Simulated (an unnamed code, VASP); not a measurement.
# Cross-check of BN between VASP and the unnamed code

One calculation is typed for both programs; each brings its own data sets. How far apart do they land? The cell is taken from a series of runs on this material, whose earlier steps may have relaxed, scaled, displaced or heated it; both programs get it as it stands.

Calculated with the unnamed code; plane waves, with VASP 6.6.1 beside it; LDA.

## Step 1: The structure

The structure is monoclinic, space group Cm (No. 8). The conventional cell has a = 4.310 Å, b = 2.489 Å, c = 3.538 Å, α = 90.00°, β = 114.35°, γ = 90.00°. Nearest to B lie 3 N at 1.44 Å. Nearest to N lie 3 B at 1.44 Å. Farther neighbours and most contacts between anions are not listed.

## Step 2: unnamed code: relaxation of cell and atoms, LDA, pair 1

The unnamed code runs on its default PAW (the set named soft_2) files.

The relaxed volume is the usual yardstick between codes: in a stiff, nearly cubic crystal its relative difference is about their pressure difference at one cell divided by the bulk modulus.

input.yaml reads:

```yaml
crystal:
  lattice:
    - [2.4778433292, 0.002170903, -0.2306844335]
    - [-1.2298412312, 2.1510893291, 0.2306990848]
    - [-0.9241378094, -0.9026872782, 3.2795852819]
  atoms:
    - { symbol: B, position: [0.9911374797, 0.991453138, -0.0060240784] }
    - { symbol: "N", position: [0.6570115203, 0.324430862, 0.9928290784] }
kpoints:
  mp_grid: { grid: [12, 12, 12] }
hamiltonian:
  xc: lda
scf:
  occupations: { method: fixed }
output:
  forces: true
  stress: true
  eigenvalues: true
relax:
  adjacent_minimum: "off"
  f_tol: 0.001
  max_steps: 60
  cell: { stress_tol: 0.01 }
```

Run with:

```console
dft run input.yaml --threads 2 --pin off --max-ram 5120MiB --backend cpu --events-out ev --progress --plain --runs-dir out
```

Numbers of over 12 decimals in the logs are rounded to 6 here.

What it wrote:

```text
Warning: the atoms were moved onto the symmetric positions of the space group found under crystal.symmetry.tolerance 1.0e-5 (fractional; no operation is sought that the atoms, as they stand in a round, miss by more than twice it, and no atom is moved by as much as it), and the run uses the moved positions. Before a round's move an operation carried an atom to 1.73e-6 Å from where it should land, the largest such dist [...]
Engine: dft, aarch64-unknown-linux-gnu
Pseudopotentials: kind: paw
Pseudopotential: B, paw, valence charge 3, recommended cutoff 420 eV (normal), B.paw
Pseudopotential: N, paw, valence charge 5, recommended cutoff 420 eV (normal), N.paw
Functional definition: SPW92
  exchange = slater_x
  correlation = pw_c
Crystal: 2 atoms, lattice volume = 17.290 Å³
Basis set: ecut = 420 eV, 317 PW (Γ)
Bands: 8, of which v1, the nominal top of the filled ones, is band 4 counted from 1 (3 counted from 0)
Symmetry: 2 space group operations
Space group: Cm (ITA 8), of the structure as read, at distance tolerance 2.6e-5 Å
k-points: 476 of 1728 (time reversal used)
Non-local potential: B, projectors of the file, l = 0: 2, l = 1: 2, l = 2: 1
Non-local potential: N, projectors of the file, l = 0: 2, l = 1: 2, l = 2: 1
PAW form: soft (Blöchl's): semilocal exchange-correlation on the pseudo side does not see the compensation charge
PAW frozen core: B, regenerated for the run's functional, and the local potential with it (the file was generated under x = pbe(κ = 0.804, μ = 0.219515), c = pbe(β = 0.066725))
PAW frozen core: N, regenerated for the run's functional, and the local potential with it (the file was generated under x = pbe(κ = 0.804, μ = 0.219515), c = pbe(β = 0.066725))
PAW one-centre angular grid: B, 110 points (default); XC on 64 Gauss nodes
PAW one-centre angular grid: N, 110 points (default); XC on 64 Gauss nodes
Initial density: superposition of atomic densities (neutral atoms: chi_scale 0, normalization atom), corrected by the library's trained network
[...]
Crystal: 2 atoms, lattice volume = 17.282 Å³
iter 1 solved again at ethr=1.32e-8 eV; its pass at ethr=3.10e-3 eV (dr2=1.06e-6 eV) is discarded
SCF iter   1: F=—  HF=-526.348032 eV  |F-HF|=—  |Δ(HF+E_count)|=         —  Δρ=7.94e-5  dr2=9.54e-7  ethr=1.32e-8  ⟨swp⟩=2.1  Hψ=27864  notcnv=0  defer=2
preconditioner: auto → none  [insulator: Δε(μ)=4.028 eV  Ē_g=18.652 eV  n_scr=2 (ndim 8)  ℏωp=25.3 eV  f_vac=0.000  ε∞_Penn≈2.8]
SCF iter   2: F=—  HF=-526.348032 eV  |F-HF|=—  |Δ(HF+E_count)|=   2.01e-7  Δρ=4.02e-5  dr2=1.42e-7  ethr=1.19e-8  ⟨swp⟩=2.6  Hψ=5619  notcnv=0  defer=2
SCF iter   3: F=—  HF=-526.348032 eV  |F-HF|=—  |Δ(HF+E_count)|=   9.71e-9  Δρ=1.57e-5  dr2=2.63e-8  ethr=1.77e-9  ⟨swp⟩=2.4  Hψ=5624  notcnv=0  defer=2
SCF iter   4: F=-526.348032 eV  HF=-526.348032 eV  |F-HF|=8.53e-11  |Δ(HF+E_count)|=   1.24e-9  Δρ=3.08e-6  dr2=5.58e-10  ethr=2.26e-11  ⟨swp⟩=4.9  Hψ=23525  notcnv=0
SCF 9 converged in 4 iterations: F = -526.348032 eV  dr2 = 5.58e-10
relax step   9: F+E_penalty+E_count = -526.34803176 eV  Δ(F+E_penalty+E_count) = +3.910e-5 eV  max|allowed force component| = 1.253e-5 eV/Å  Δτ_max = 0.0000 Å  P = +0.003 GPa  Ω = 17.282 Å³  energy of the carried Pulay correction = -4.026e-5 eV  (4 SCF iters, dr2 threshold 1.81e-9 eV, accepted)
[...]
relax step  10: F+E_penalty+E_count = -526.34807349 eV  Δ(F+E_penalty+E_count) = -4.173e-5 eV  max|allowed force component| = 2.432e-5 eV/Å  Δτ_max = 0.0000 Å  P = +0.005 GPa  Ω = 17.282 Å³  stress off target by 1.27e-2 GPa  SCF on the basis re-selected at this cell (its energy is not comparable with the rows above)  (5 SCF iters)
[...]
relax step  11: F+E_penalty+E_count = -526.34805154 eV  Δ(F+E_penalty+E_count) = +2.195e-5 eV  max|allowed force component| = 2.844e-5 eV/Å  Δτ_max = 0.0000 Å  P = +0.000 GPa  Ω = 17.286 Å³  energy of the carried Pulay correction = -2.224e-5 eV  (4 SCF iters, dr2 threshold 4.05e-10 eV, accepted)
[...]
relax step  12: F+E_penalty+E_count = -526.34807354 eV  Δ(F+E_penalty+E_count) = -2.200e-5 eV  max|allowed force component| = 2.907e-5 eV/Å  Δτ_max = 0.0000 Å  P = +0.001 GPa  Ω = 17.286 Å³  stress off target by 4.17e-3 GPa  SCF on the basis re-selected at this cell (its energy is not comparable with the rows above)  (4 SCF iters)
basis re-selected at this cell: Δ(F+E_penalty+E_count) = -2.200e-5 eV, ΔP = +0.001 GPa vs the last step (what re-selecting the basis moved, of the pressure what is left beyond the Pulay correction that the steps carried, after the strain that the cell walked since its last selection, with what the two solves' SCF thresholds leave and, on support functions, any second-order correction that the steps lacked; it is no m [...]
SCF converged after 4 iterations
Free energy (F): -526.348074 eV
Harris-Foulkes:  -526.348074 eV  (|F-HF|=2.27e-13)
Internal energy: -526.348074 eV  (E = F + TS)
E sigma→0 (E₀):  -526.348074 eV
Fermi energy:    4.866030 eV
--- Per-component energies (eV) ---
  E_band       = -17.778638
  E_kinetic    = 183.793065
  E_local      = -334.335615  (includes V_loc(G=0)·N_el)
  E_nonlocal   = 60.057465
  E_hartree    = 105.509829
  E_xc         = -91.273647
  E_vxc        = -113.825868  (∫ρ·V_xc dr)
  E_paw        = -191.855331  (= ΣΔE_a)
  E_vpaw       = -24.487454  (= ΣTr[D̂ρ^β])
  E_aug_tail   = 0.000094  (compensation charges beyond the density's cutoff)
  E_ewald      = -258.369813
  E_core_change = 0.125878  (= ΣΔE_core)
  E_smearing   = -0.000000  (= −TS)
  E_closure    = -0.000000  (closes the sum)
  Σ components = -526.348074   (vs F -526.348074, Δ=0.00e0)
--- Forces (eV/Å), atoms counted from 1 ---
  atom   1  B      0.00002902    -0.00001682    -0.00000746
  atom   2  N     -0.00002912     0.00001688     0.00000693
  max |Σ_I F_I| component: 5.34e-7 eV/Å
--- Stress (GPa, compression-positive) ---
       -0.000720       0.000495      -0.001770
        0.000495      -0.000153       0.001026
       -0.001769       0.001025       0.003364
  P = ⅓ Tr σ = 0.0008 GPa (0.008 kbar)
--- Band table (eV; the first three rows and the last of 476) ---
  k-point 0: bands = ["-12.8497", "0.8430", "3.6048", "3.6049", "10.0331", "16.6127", "16.6130", "18.0910"]
  k-point 1: bands = ["-12.8258", "0.6243", "3.6023", "3.6023", "10.3942", "16.6055", "16.6058", "18.0815"]
  k-point 2: bands = ["-12.7590", "0.0834", "3.5974", "3.5974", "11.3471", "16.5874", "16.5875", "18.0539"]
  k-point 475: bands = ["-9.4387", "-3.9342", "0.6899", "3.5684", "8.8987", "14.9165", "19.1932", "22.8860"]
--- Relaxed structure (8 steps of the walk, 8 accepted, 4 SCFs on fresh bases) ---
  F+E_penalty+E_count = -526.34807354 eV   max|allowed force component| = 2.907e-5 eV/Å   (the final SCF, on the basis selected at the relaxed cell)
  cell:  # Å, volume = 17.2864 Å³
    - [2.477213, 0.00242912, -0.237707]
    - [-1.229304, 2.150674, 0.237718]
    - [-0.933028, -0.897433, 3.282456]
  atoms:
    - { symbol: B, position: [0.991124, 0.991467, -0.00602329] }
    - { symbol: N, position: [0.657025, 0.324417, 0.992828] }
```

It took 43 s on 2 threads of Arm Neoverse V2, shared host.

## Step 3: VASP: relaxation of cell and atoms, LDA, pair 1

The same cell, functional (in two slightly different forms) and mesh now go to VASP, with its own data sets.

Lines of VASP's logs that name or quote its potential files are left out.

INCAR reads:

```
SYSTEM = BN
PREC = Accurate
ENCUT = 600
EDIFF = 1E-07
NELM = 120
ISMEAR = 0
SIGMA = 0.01
LREAL = .FALSE.
ALGO = Normal
GGA = CA
NBANDS = 10
LORBIT = 11
LWAVE = .FALSE.
LCHARG = .FALSE.
ISIF = 3
IBRION = 2
NSW = 80
EDIFFG = -0.005
LASPH = .TRUE.
GGA_COMPAT = .FALSE.
NELMIN = 4
EFERMI = MIDGAP
KPAR = 2
```

POSCAR reads:

```
BN
1.0
    2.4778420000      0.0021700000     -0.2306860000
   -1.2298410000      2.1510910000      0.2306970000
   -0.9241390000     -0.9026910000      3.2795870000
B N
1 1
Direct
    0.9911373048      0.9914529701      0.9939761545
    0.6570115488      0.3244312216      0.9928289924
```

KPOINTS reads:

```
Automatic mesh
0
Gamma
12 12 12
0 0 0
```

The projector-augmented-wave data sets are B and N (LDA family, release 64).

Run with:

```console
mpirun -np 2 vasp_std
```

What it wrote:

```text
[banner, memory and clock lines left out]
running    2 mpi-ranks, on    1 nodes
 distrk:  each k-point on    1 cores,    2 groups
 distr:  one band on    1 cores,    1 groups

 POSCAR found type information on POSCAR B N
 POSCAR found :  2 types and       2 ions
 LDA part: xc-table for (Slater(with rela. corr.)+CA(PZ))
 , standard interpolation
 POSCAR, INCAR and KPOINTS ok, starting setup
 FFT: planning ... GRIDC
 FFT: planning ... GRID_SOFT
 FFT: planning ... GRID
 WAVECAR not read
 entering main loop
       N       E                     dE             d eps       ncg     rms          rms(c)
DAV:   1     0.142668475986E+02    0.14267E+02   -0.51216E+03  9656   0.842E+02
DAV:   2    -0.205728245083E+02   -0.34840E+02   -0.33405E+02 11484   0.167E+02
DAV:   3    -0.213175267161E+02   -0.74470E+00   -0.74330E+00 11578   0.228E+01
DAV:   4    -0.213194286023E+02   -0.19019E-02   -0.19018E-02 10740   0.136E+00
DAV:   5    -0.213194358931E+02   -0.72908E-05   -0.72908E-05 11210   0.734E-02    0.788E+00
DAV:   6    -0.195488965162E+02    0.17705E+01   -0.60682E+00 10242   0.145E+01    0.351E+00
DAV:   7    -0.193516268279E+02    0.19727E+00   -0.21518E-01 10908   0.357E+00    0.207E+00
DAV:   8    -0.192944134634E+02    0.57213E-01   -0.14611E-01 10816   0.245E+00    0.234E-01
DAV:   9    -0.192939972735E+02    0.41619E-03   -0.24354E-03 10348   0.445E-01    0.130E-01
DAV:  10    -0.192939753576E+02    0.21916E-04   -0.15791E-04 10896   0.122E-01    0.219E-02
DAV:  11    -0.192939778015E+02   -0.24439E-05   -0.57319E-06 10856   0.174E-02    0.133E-02
DAV:  12    -0.192939775600E+02    0.24141E-06   -0.19036E-06 10590   0.923E-03    0.422E-04
DAV:  13    -0.192939775647E+02   -0.46513E-08   -0.38119E-08  5636   0.198E-03
   1 F= -.19293978E+02 E0= -.19293978E+02  d E =-.192940E+02
[... from here on, the cycles between the ionic steps are left out ...]
   2 F= -.19293908E+02 E0= -.19293908E+02  d E =0.694574E-04
   3 F= -.19294012E+02 E0= -.19294012E+02  d E =-.340371E-04
   4 F= -.19294025E+02 E0= -.19294025E+02  d E =-.129219E-04
   5 F= -.19294051E+02 E0= -.19294051E+02  d E =-.396455E-04
   6 F= -.19294050E+02 E0= -.19294050E+02  d E =-.381819E-04
   7 F= -.19294060E+02 E0= -.19294060E+02  d E =-.480942E-04
   8 F= -.19294062E+02 E0= -.19294062E+02  d E =-.227242E-05
   9 F= -.19294068E+02 E0= -.19294068E+02  d E =-.876665E-05
  10 F= -.19294080E+02 E0= -.19294080E+02  d E =-.203045E-04
  11 F= -.19294097E+02 E0= -.19294097E+02  d E =-.375428E-04
  12 F= -.19294108E+02 E0= -.19294108E+02  d E =-.483949E-04
  13 F= -.19294108E+02 E0= -.19294108E+02  d E =-.487899E-04
  14 F= -.19294108E+02 E0= -.19294108E+02  d E =-.487769E-04
  15 F= -.19294109E+02 E0= -.19294109E+02  d E =-.814909E-06
 ZBRENT: can't locate minimum, use default step
 trial-energy change:   -0.000001  1 .order   -0.000001   -0.000001   -0.000001
 step:   0.4217(harm=  0.6142)  dis= 0.00008  next Energy=   -19.294111 (dE=-0.265E-05)
 bond charge predicted
       N       E                     dE             d eps       ncg     rms          rms(c)
DAV:   1    -0.192941164277E+02   -0.71210E-05   -0.22154E-04  9964   0.115E-01    0.119E-02
DAV:   2    -0.192941118778E+02    0.45499E-05   -0.12045E-05 10646   0.218E-02    0.474E-03
DAV:   3    -0.192941109435E+02    0.93436E-06   -0.13281E-06 10798   0.815E-03    0.190E-03
DAV:   4    -0.192941107727E+02    0.17079E-06   -0.34568E-07 10828   0.391E-03    0.485E-04
DAV:   5    -0.192941107708E+02    0.18834E-08   -0.10064E-08  4982   0.793E-04
  16 F= -.19294111E+02 E0= -.19294111E+02  d E =-.229792E-05
 curvature:  -1.08 expect dE=-0.127E-05 dE for cont linesearch -0.160E-06
 trial: gam=-0.18707 g(F)=  0.259E-06 g(S)=  0.920E-06 ort = 0.229E-05 (trialstep = 0.169E+00)
 search vector abs. value=  0.156E-05
 reached required accuracy - stopping structural energy minimisation
```

OUTCAR, selected parts (step 3):

```text
ion  position               nearest neighbor table
   1  0.991  0.991  0.994-   2 1.44   2 1.44   2 1.44
   2  0.657  0.324  0.993-   1 1.44   1 1.44   1 1.44

  LATTYP: Found a base centered monoclinic cell.
 ALAT       =     4.3101796906
 B/A-ratio  =     0.5774197131
 C/A-ratio  =     0.8209551302
 COS(beta)  =    -0.4123601051

 Subroutine GETGRP returns: Found  2 space group operations
 (whereof  1 operations were pure point group operations)

The static configuration has the point symmetry C_1 .
 The point group associated with its full space group is C_1h.

 Found    476 irreducible k-points:

   k-points           NKPTS =    476   k-points in BZ     NKDIM =    476   number of bands    NBANDS=     10

   dimension x,y,z NGX =    20 NGY =   20 NGZ =   28
   dimension x,y,z NGXF=    40 NGYF=   40 NGZF=   56

   ENCUT  =  600.0 eV  44.10 Ry    6.64 a.u.   4.97  4.97  7.04*2*pi/ulx,y,z

   NELECT =       8.0000    total number of electrons

 k-points in reciprocal lattice and weights: Automatic mesh
   0.00000000  0.00000000  0.00000000       0.001
   0.08333333 -0.00000000 -0.00000000       0.002
   0.16666667 -0.00000000  0.00000000       0.002
   0.25000000 -0.00000000 -0.00000000       0.002
   0.33333333 -0.00000000  0.00000000       0.002
   0.41666667 -0.00000000 -0.00000000       0.002
   0.50000000 -0.00000000 -0.00000000       0.001
   0.00000000  0.08333333  0.00000000       0.002
   0.08333333  0.08333333  0.00000000       0.002
[...]
-0.41666667  0.41666667  0.50000000       0.001
   0.50000000  0.50000000  0.50000000       0.001

 average (electrostatic) potential at core
       1 -33.7481       2 -64.3561

 E-fermi :   4.5122

 k-point     1 :       0.0000    0.0000    0.0000
  band No.  band energies     occupation
      1     -15.2049      2.00000
      2      -1.4506      2.00000
      3       1.2453      2.00000
      4       1.2474      2.00000
      5       7.7337      0.00000
      6      14.2202      0.00000
      7      14.2235      0.00000
      8      15.7476      0.00000
      9      17.8557      0.00000
    ...

 k-point     2 :       0.0833   -0.0000   -0.0000
  band No.  band energies     occupation
      1     -15.0553      2.00000
      2      -1.3859      2.00000
      3       0.6933      2.00000
      4       0.9766      2.00000
      5       8.1414      0.00000
      6      14.1366      0.00000
      7      14.8181      0.00000
      8      15.2767      0.00000
      9      18.2874      0.00000
    ...

 k-point     3 :       0.1667   -0.0000    0.0000
  band No.  band energies     occupation
      1     -14.6162      2.00000
      2      -1.1869      2.00000
      3      -0.6675      2.00000
      4       0.3218      2.00000
      5       9.1833      0.00000
      6      13.6471      0.00000
      7      14.3006      0.00000
      8      16.4334      0.00000
      9      19.3275      0.00000
    ...

  Total       -0.0012698      0.0020239      0.0020881      0.0028746      0.0012049     -0.0020787
  in kB       -0.1184995      0.1888662      0.1948590      0.2682606      0.1124373     -0.1939802
  external PRESSURE =       0.0884086 kB  Pullay stress =       0.0000000 kB

  energy-cutoff  :      600.00
  volume of cell :       17.17
      direct lattice vectors                 reciprocal lattice vectors
     2.478809433  0.002176970 -0.234244116     0.420346220  0.220600746  0.181171745
    -1.230315874  2.151933876  0.234255121     0.011853340  0.457357966  0.129684472
    -0.931429567 -0.899033026  3.255751898     0.029390115 -0.017035702  0.310852668

 POSITION                                       TOTAL-FORCE (eV/Angst)
 -----------------------------------------------------------------------------------
      0.31117      1.24211      3.23646         0.001280     -0.000742     -0.000702
      0.30475     -0.19303      3.15427        -0.001280      0.000742      0.000702
 -----------------------------------------------------------------------------------
    total drift:                                0.000052      0.000271      0.000009

  FREE ENERGIE OF THE ION-ELECTRON SYSTEM (eV)
  ---------------------------------------------------
  free  energy   TOTEN  =       -19.2941107708 eV

  energy  without entropy=      -19.2941107708  energy(sigma->0) =      -19.29411077

 reached required accuracy - stopping structural energy minimisation

 total charge
# of ion       s       p       d       tot
------------------------------------------
    1        0.747   1.462   0.000   2.210
    2        1.214   2.777   0.000   3.991
--------------------------------------------------
tot          1.961   4.239   0.000   6.201

[... 3 further parts left out ...]
```

The run keeps the 2 symmetry operations of its start, so it cannot find a distortion of lower symmetry.

## Step 4: Comparison

Known differences besides the potentials themselves: the two LDA forms differ slightly; fixed occupations in the unnamed code, narrow Gaussian smearing in VASP; the cutoff is 420 eV in the unnamed code and 600 eV in VASP; VASP's log shows a relativistic correction to its local exchange, the unnamed code's none; the unnamed code adds a Pulay correction to the stress that steers its cell, VASP none. Total energies have different zeros and are not compared.

Both answers:

```csv
quantity,unnamed code,VASP,difference
volume (Å³),17.29,17.17,+0.69 %
"edge a after relaxation, in the typed setting (Å)",2.489,2.490,-0.05 %
"edge c after relaxation, in the typed setting (Å)",3.529,3.504,+0.71 %
```

Found at a tolerance of 0.01 Å, the end structures differ in symmetry: R3m in the unnamed code, Cm in VASP; the atoms lie within 0.05 Å of each other, which can come from where the walks stopped or from unlike electronic states.

[end of part 1 of 2]

[Lines on the potential files, build, host, timing and source positions are cut from VASP's logs without a mark.]

[Logs are printed without paths, hosts, clocks, repeated set-up lines and the standing remarks that a program may print on its own settings, such as how far it seeks lower states.]

[Hosts, paths, dates, database ids (printed as entryN), source tags and the programs' standing remarks are cut or masked in the printed files.]

[VASP runs that did not converge can be left out without a line of their own.]
